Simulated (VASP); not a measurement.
# Si (I4_1/amd) in VASP: a series of runs

The runs below take Si through single point, with PBE, BLYP.

Program: VASP 6.6.1. These are calculated values, not measurements. Logs are shortened: lines on timing, memory, paths and dates and some standing lists are left out, and cuts for length are marked.

## Step 1: The cell of the first run

Symmetry: I4_1/amd, No. 141, tetragonal system. The conventional cell has a = 4.743 Å, b = 4.743 Å, c = 2.659 Å, α = 90.00°, β = 90.00°, γ = 90.00°. Within 3.3 Å of Si (site symmetry -4m2) lie 10 Si at 2.46 to 3.10 Å.

## Step 2: Single point, PBE

INCAR reads:

```
SYSTEM = Si
ALGO     = Normal         ! electronic algorithm
EDIFF    = 1E-7           ! SCF threshold, eV
ENCUT    = 520            ! plane-wave cutoff, eV
GGA      = PE             ! functional
ISIF     = 2              ! what is computed and relaxed
ISMEAR   = 0              ! smearing method
LASPH    = .True.         ! aspherical terms in the spheres
LCHARG   = .True.         ! write CHGCAR
LELF     = .True.         ! ELF
LREAL    = .False.        ! projectors in reciprocal space
LVHAR    = .True.       
LWAVE    = .False.        ! write WAVECAR
NBANDS   = 11             ! bands
NELM     = 60             ! most SCF steps
PREC     = Accurate       ! precision mode
SIGMA    = 0.016          ! smearing width, eV
```

KPOINTS reads:

```
k-points
0
Gamma
  11 11 11
  0 0 0
```

POSCAR reads:

```
Si
1.0
   -2.3713723045      2.3713723045      1.3292653899
    2.3713723045     -2.3713723045      1.3292653899
    2.3713723045      2.3713723045     -1.3292653899
Si
2
Direct
    0.5000000000      0.5000000000      0.0000000000
    0.2500000000      0.7500000000      0.5000000000
```

Potentials or basis: VASP PAW PBE potentials, release 64 (Si).

Launch:

```sh
> cat potpaw_PBE.64/Si/POTCAR > POTCAR
> mpirun -np 1 vasp_std > vasp.out
```

OUTCAR:

```text
SYSTEM = Si
   EDIFF = 1E-7
   ENCUT = 520
   GGA = PE
   ISIF = 2
   ISMEAR = 0
   LASPH = .True.
   LREAL = .False.
   NELM = 60
   PREC = Accurate

 ion  position               nearest neighbor table
   1  0.500  0.500  0.000-   2 2.46   2 2.46   2 2.46   2 2.46   2 3.10   2 3.10   2 3.10   2 3.10

   2  0.250  0.750  0.500-   1 2.46   1 2.46   1 2.46   1 2.46   1 3.10   1 3.10   1 3.10   1 3.10

  LATTYP: Found a body centered tetragonal cell.
 ALAT       =     4.7427446090
 C/A-ratio  =     0.5605468983

  Lattice vectors:

 A1 = (  -2.3713723045,   2.3713723045,   1.3292653899)
 A2 = (   2.3713723045,  -2.3713723045,   1.3292653899)
 A3 = (   2.3713723045,   2.3713723045,  -1.3292653899)

Analysis of symmetry for initial positions (statically):
=====================================================================
 Subroutine PRICEL returns:
 Original cell was already a primitive cell.

 Routine SETGRP: Setting up the symmetry group for a
 body centered tetragonal supercell.

 Subroutine GETGRP returns: Found 16 space group operations
 (whereof  8 operations were pure point group operations)
 out of a pool of 16 trial point group operations.

The static configuration has the point symmetry D_2d.
 The point group associated with its full space group is D_4h.

Analysis of symmetry for dynamics (positions and initial velocities):
=====================================================================
 Subroutine PRICEL returns:
 Original cell was already a primitive cell.

 Routine SETGRP: Setting up the symmetry group for a
 body centered tetragonal supercell.

 Subroutine GETGRP returns: Found 16 space group operations
 (whereof  8 operations were pure point group operations)
 out of a pool of 16 trial point group operations.

The dynamic configuration has the point symmetry D_2d.
 The point group associated with its full space group is D_4h.

 Subroutine INISYM returns: Found 16 space group operations
 (whereof  8 operations are pure point group operations),
 and found     1 'primitive' translations

----------------------------------------------------------------------------------------

                                     Primitive cell

  volume of cell :      29.9000

  direct lattice vectors                    reciprocal lattice vectors
    -2.371372304  2.371372304  1.329265390     0.000000000  0.210848376  0.376147610
     2.371372304 -2.371372304  1.329265390     0.210848376  0.000000000  0.376147610
     2.371372304  2.371372304 -1.329265390     0.210848376  0.210848376  0.000000000

[... 86 lines left out ...]
   NSW    =      0    number of steps for IOM
   IBRION =     -1    ionic relax: 0-MD 1-quasi-New 2-CG
   NFREE  =      0    steps in history (QN), initial steepest desc. (CG)
   ISIF   =      2    stress and relaxation
   ISYM   =      2    0-nonsym 1-usesym 2-fastsym
   POTIM  = 0.5000    time-step for ionic-motion
   TEBEG  =    0.0;   TEEND  =   0.0 temperature during run
   PSTRESS=    0.0 pullay stress
   NELECT =       8.0000    total number of electrons
   NUPDOWN=      -1.0000    fix difference up-down
   EMIN   =  10.00;   EMAX   =-10.00  energy-range for DOS
   EFERMI =   0.00;   METHOD = LEGACY
   ISMEAR =     0;   SIGMA  =   0.02  broadening in eV -4-tet -1-fermi 0-gaus
   EFERMI_NEDOS =   21; number of points for ismear=-14 and -15
   IALGO  =     38    algorithm
   IMIX   =      4    mixing-type and parameters
     AMIX     =   0.40;   BMIX     =  1.00
     AMIX_MAG =   1.60;   BMIX_MAG =  1.00
  volume/ion in A,a.u.               =      14.95       100.89
  Fermi-wavevector in a.u.,A,eV,Ry     =   1.054908  1.993486 15.140973  1.112830
  Thomas-Fermi vector in A             =   2.190086
   LORBIT       =      0    0 simple, 1 ext, 2 COOP (PROOUT), +10 PAW based schemes
   GGA     = PE    functional components
   LHFCALC =     F    Hartree Fock is set to
   AEXX    =    0.0000 exact exchange contribution
   IVDW    =     0    specifies the selected vdW correction
   LEPSILON=     F    determine dielectric tensor
   LRPA    =     F    only Hartree local field effects (RPA)
 non-spin polarized calculation
 Gauss-broadening in eV      SIGMA  =   0.02
  energy-cutoff  :      520.00
  volume of cell :       29.90
 maximum number of plane-waves:       815
   NGX = 13   NGY = 13   NGZ = 13

 number of electron       8.0000000 magnetization

 Free energy of the ion-electron system (eV)
  ---------------------------------------------------
  ext. energy  EPLUGINS =         0.00000000
  ---------------------------------------------------
  free energy    TOTEN  =       -10.24598651 eV

  energy without entropy =      -10.24577373  energy(sigma->0) =      -10.24588012

 E-fermi :   9.4140     XC(G=0): -10.9837

 val. band max:        9.4117241508   @ k =   0.3636   0.3636   0.0000
 cond. band min:       9.4141983253   @ k =   0.2727   0.0909   0.0000
 fundamental gap:      0.0024741746
 Fermi energy:         9.4139531239

 k-point     1 :       0.0000    0.0000    0.0000
  band No.  band energies     occupation
      1      -4.5098      2.00000
      2       6.9505      2.00000
      3       6.9505      2.00000
      4       7.6551      2.00000
      5      10.9513      0.00000
      6      16.9163      0.00000
      7      18.5320      0.00000
      8      18.5434      0.00000
      9      18.5434      0.00000
     10      19.6547      0.00000
     11      20.1250      0.00000
[... 309 lines left out ...]
 k-point    24 :      -0.1818    0.1818    0.0000
  band No.  band energies     occupation
      1      -4.0875      2.00000
      2       3.7586      2.00000
      3       7.3307      2.00000
      4       9.3525      2.00000
      5      13.4889      0.00000
      6      14.3827      0.00000
      7      16.6321      0.00000
      8      18.1180      0.00000
      9      18.6845      0.00000
     10      19.5127      0.00000
     11      20.9699      0.00000

 [... further k-points ...]
[... 5 lines left out ...]
  --------------------------------------------------------------------------------------
  -------------------------------------------------------------------------------------
  Total        0.6781682      0.6781682      0.4128682      0.0000000      0.0000000      0.0000000
  in kB       36.3393213     36.3393213     22.1233483      0.0000000      0.0000000      0.0000000
  external PRESSURE =      31.6006637 kB  Pullay stress =       0.0000000 kB

 VOLUME and BASIS-vectors are now :
 -----------------------------------------------------------------------------
  energy-cutoff  :      520.00
  volume of cell :       29.90
      direct lattice vectors                 reciprocal lattice vectors
    -2.371372304  2.371372304  1.329265390     0.000000000  0.210848376  0.376147610
     2.371372304 -2.371372304  1.329265390     0.210848376  0.000000000  0.376147610
     2.371372304  2.371372304 -1.329265390     0.210848376  0.210848376  0.000000000

 POSITION                                       TOTAL-FORCE (eV/Angst)
 -----------------------------------------------------------------------------------
      0.00000      0.00000      1.32927        -0.000000      0.000000     -0.000000
      2.37137     -0.00000      0.66463         0.000000     -0.000000      0.000000
 -----------------------------------------------------------------------------------
    total drift:                                0.000000      0.000000      0.000000

  FREE ENERGIE OF THE ION-ELECTRON SYSTEM (eV)
  ---------------------------------------------------
  free  energy   TOTEN  =       -10.2459865072 eV

  energy  without entropy=      -10.2457737320  energy(sigma->0) =      -10.24588012
```

OSZICAR:

```text
N       E                     dE             d eps       ncg     rms          rms(c)
DAV:   1     0.586863334464E+01    0.58686E+01   -0.34362E+03  2772   0.612E+02
DAV:   2    -0.982885789925E+01   -0.15697E+02   -0.15106E+02  3613   0.855E+01
DAV:   3    -0.102611856642E+02   -0.43233E+00   -0.42853E+00  3631   0.116E+01
DAV:   4    -0.102630440581E+02   -0.18584E-02   -0.18582E-02  3339   0.944E-01
DAV:   5    -0.102630521882E+02   -0.81301E-05   -0.81300E-05  3480   0.563E-02    0.423E+00
DAV:   6    -0.102526714355E+02    0.10381E-01   -0.41972E-03  3251   0.329E-01    0.246E+00
DAV:   7    -0.102459917379E+02    0.66797E-02   -0.98276E-03  3066   0.533E-01    0.218E-01
DAV:   8    -0.102459998973E+02   -0.81594E-05   -0.66325E-04  3309   0.149E-01    0.677E-02
DAV:   9    -0.102459868248E+02    0.13072E-04   -0.29017E-05  3421   0.293E-02    0.260E-02
DAV:  10    -0.102459864653E+02    0.35951E-06   -0.23965E-06  3425   0.972E-03    0.721E-03
DAV:  11    -0.102459865072E+02   -0.41878E-07   -0.67606E-08  2153   0.160E-03
   1 F= -.10245987E+02 E0= -.10245880E+02  d E =-.212775E-03
```

stdout:

```text
POSCAR found type information on POSCAR Si
 POSCAR found :  1 types and       2 ions
 scaLAPACK will be used
 LDA part: xc-table for (Slater+PW92), standard interpolation
 POSCAR, INCAR and KPOINTS ok, starting setup
 FFT: planning ... GRIDC
 FFT: planning ... GRID_SOFT
 FFT: planning ... GRID
 WAVECAR not read
 entering main loop
```

Wall time 58 s (1 thread of Intel Xeon Platinum 8375C at 2.90GHz (Ice Lake), shared host); peak memory 0.16 GiB.

Results:

```yaml
Free_energy: -10.2460 eV
Pressure: 3.2 GPa
Band_gap_on_the_k_mesh: zero (band 4 reaches 11.76 eV, above the bottom of band 5 at 5.74 eV)
```

## Step 3: Single point, PBE

INCAR reads:

```
SYSTEM = Si
  PREC = Accurate
  ENCUT = 520
  EDIFF = 1E-6
  ISMEAR = 0
  SIGMA = 0.017
  LREAL = .False.
  LASPH = .True.
  NELM = 100
  ALGO = Normal
  ISIF = 2
  LWAVE = .False.
  LCHARG = .True.
  GGA = PE
  LELF = .True.
  LVHAR = .True.
  NBANDS = 11
```

KPOINTS reads:

```
regular mesh
0
Gamma
  11 11 11
  0 0 0
```

POSCAR is that of step 2.

Potentials or basis: VASP PAW PBE potentials, release 64 (Si).

Launch:

```sh
> cat potpaw_PBE.64/Si/POTCAR > POTCAR
> mpirun -np 1 vasp_std > vasp.out
```

OUTCAR:

```text
SYSTEM = Si
   PREC = Accurate
   ENCUT = 520
   EDIFF = 1E-6
   ISMEAR = 0
   LREAL = .False.
   LASPH = .True.
   NELM = 100
   ISIF = 2
   GGA = PE

 ion  position               nearest neighbor table
   1  0.500  0.500  0.000-   2 2.46   2 2.46   2 2.46   2 2.46   2 3.10   2 3.10   2 3.10   2 3.10

   2  0.250  0.750  0.500-   1 2.46   1 2.46   1 2.46   1 2.46   1 3.10   1 3.10   1 3.10   1 3.10

  LATTYP: Found a body centered tetragonal cell.
 ALAT       =     4.7427446090
 C/A-ratio  =     0.5605468983

  Lattice vectors:

 A1 = (  -2.3713723045,   2.3713723045,   1.3292653899)
 A2 = (   2.3713723045,  -2.3713723045,   1.3292653899)
[... 518 lines left out ...]
     10      19.5127      0.00000
     11      20.9700      0.00000

 [... further k-points ...]
[... 5 lines left out ...]
  --------------------------------------------------------------------------------------
  -------------------------------------------------------------------------------------
  Total        0.6777867      0.6777867      0.4111948      0.0000000      0.0000000      0.0000000
  in kB       36.3188785     36.3188785     22.0336775      0.0000000      0.0000000      0.0000000
  external PRESSURE =      31.5571448 kB  Pullay stress =       0.0000000 kB

 VOLUME and BASIS-vectors are now :
 -----------------------------------------------------------------------------
  energy-cutoff  :      520.00
  volume of cell :       29.90
      direct lattice vectors                 reciprocal lattice vectors
    -2.371372304  2.371372304  1.329265390     0.000000000  0.210848376  0.376147610
     2.371372304 -2.371372304  1.329265390     0.210848376  0.000000000  0.376147610
     2.371372304  2.371372304 -1.329265390     0.210848376  0.210848376  0.000000000

 POSITION                                       TOTAL-FORCE (eV/Angst)
 -----------------------------------------------------------------------------------
      0.00000      0.00000      1.32927         0.000000      0.000000     -0.000000
      2.37137     -0.00000      0.66463        -0.000000     -0.000000      0.000000
 -----------------------------------------------------------------------------------
    total drift:                                0.000000      0.000000      0.000000

  FREE ENERGIE OF THE ION-ELECTRON SYSTEM (eV)
  ---------------------------------------------------
  free  energy   TOTEN  =       -10.2459999520 eV

  energy  without entropy=      -10.2457673327  energy(sigma->0) =      -10.24588364
```

OSZICAR:

```text
N       E                     dE             d eps       ncg     rms          rms(c)
DAV:   1     0.586862806903E+01    0.58686E+01   -0.34362E+03  2772   0.612E+02
DAV:   2    -0.982887019011E+01   -0.15697E+02   -0.15106E+02  3613   0.855E+01
DAV:   3    -0.102612015004E+02   -0.43233E+00   -0.42852E+00  3631   0.116E+01
DAV:   4    -0.102630598960E+02   -0.18584E-02   -0.18582E-02  3339   0.944E-01
DAV:   5    -0.102630680257E+02   -0.81297E-05   -0.81300E-05  3480   0.563E-02    0.423E+00
DAV:   6    -0.102526864134E+02    0.10382E-01   -0.41976E-03  3251   0.329E-01    0.246E+00
DAV:   7    -0.102460053140E+02    0.66811E-02   -0.98314E-03  3066   0.534E-01    0.218E-01
DAV:   8    -0.102460136060E+02   -0.82920E-05   -0.66499E-04  3309   0.149E-01    0.682E-02
DAV:   9    -0.102460003116E+02    0.13294E-04   -0.29329E-05  3421   0.294E-02    0.260E-02
DAV:  10    -0.102459999520E+02    0.35956E-06   -0.24215E-06  3237   0.977E-03
   1 F= -.10246000E+02 E0= -.10245884E+02  d E =-.232619E-03
```

Run time: 51 s. Hardware: 1 thread of Intel Xeon Platinum 8375C at 2.90GHz (Ice Lake), shared host; peak memory 0.17 GiB.

What came out:

```
Free energy            : -10.2460 eV
Pressure               : 3.2 GPa
Band gap on the k mesh : zero (band 4 reaches 11.76 eV, above the bottom of band 5 at 5.74 eV)
```

## Step 4: Single point, PBE

INCAR reads:

```
SYSTEM = Si
PREC = Accurate
ENCUT = 520
EDIFF = 1E-7
ISMEAR = 0
SIGMA = 0.018000000000000002
LREAL = .FALSE.
LASPH = .TRUE.
NELM = 60
ALGO = Normal
ISIF = 2
LWAVE = .FALSE.
LCHARG = .FALSE.
GGA = PE
NBANDS = 11
```

KPOINTS reads:

```
Automatic mesh
0
G
  11 11 11
  0 0 0
```

POSCAR is that of step 3.

Launch:

```sh
> cat potpaw_PBE.64/Si/POTCAR > POTCAR
> mpirun -np 1 vasp_std > vasp.out
```

Wall time 52 s (1 thread of Intel Xeon Platinum 8375C at 2.90GHz (Ice Lake), shared host); peak memory 0.16 GiB.

Results (log left out):

| Quantity | Value |
| --- | --- |
| Free energy | -10.2460 eV |
| Pressure | 3.2 GPa |
| Band gap on the k mesh | zero (band 4 reaches 11.76 eV, above the bottom of band 5 at 5.74 eV) |

Stress tensor (GPa, compression positive):
```
3.64 0.00 0.00
0.00 3.64 0.00
0.00 0.00 2.21
```

Levels at points of the mesh, in eV from the Fermi level:
```csv
k point,band 2,band 3,band 4,band 5,band 6,band 7
"(0.00, 0.00, 0.00)",-2.46,-2.46,-1.76,1.54,7.50,9.12
```

(Part 1 of 2 ends here.)
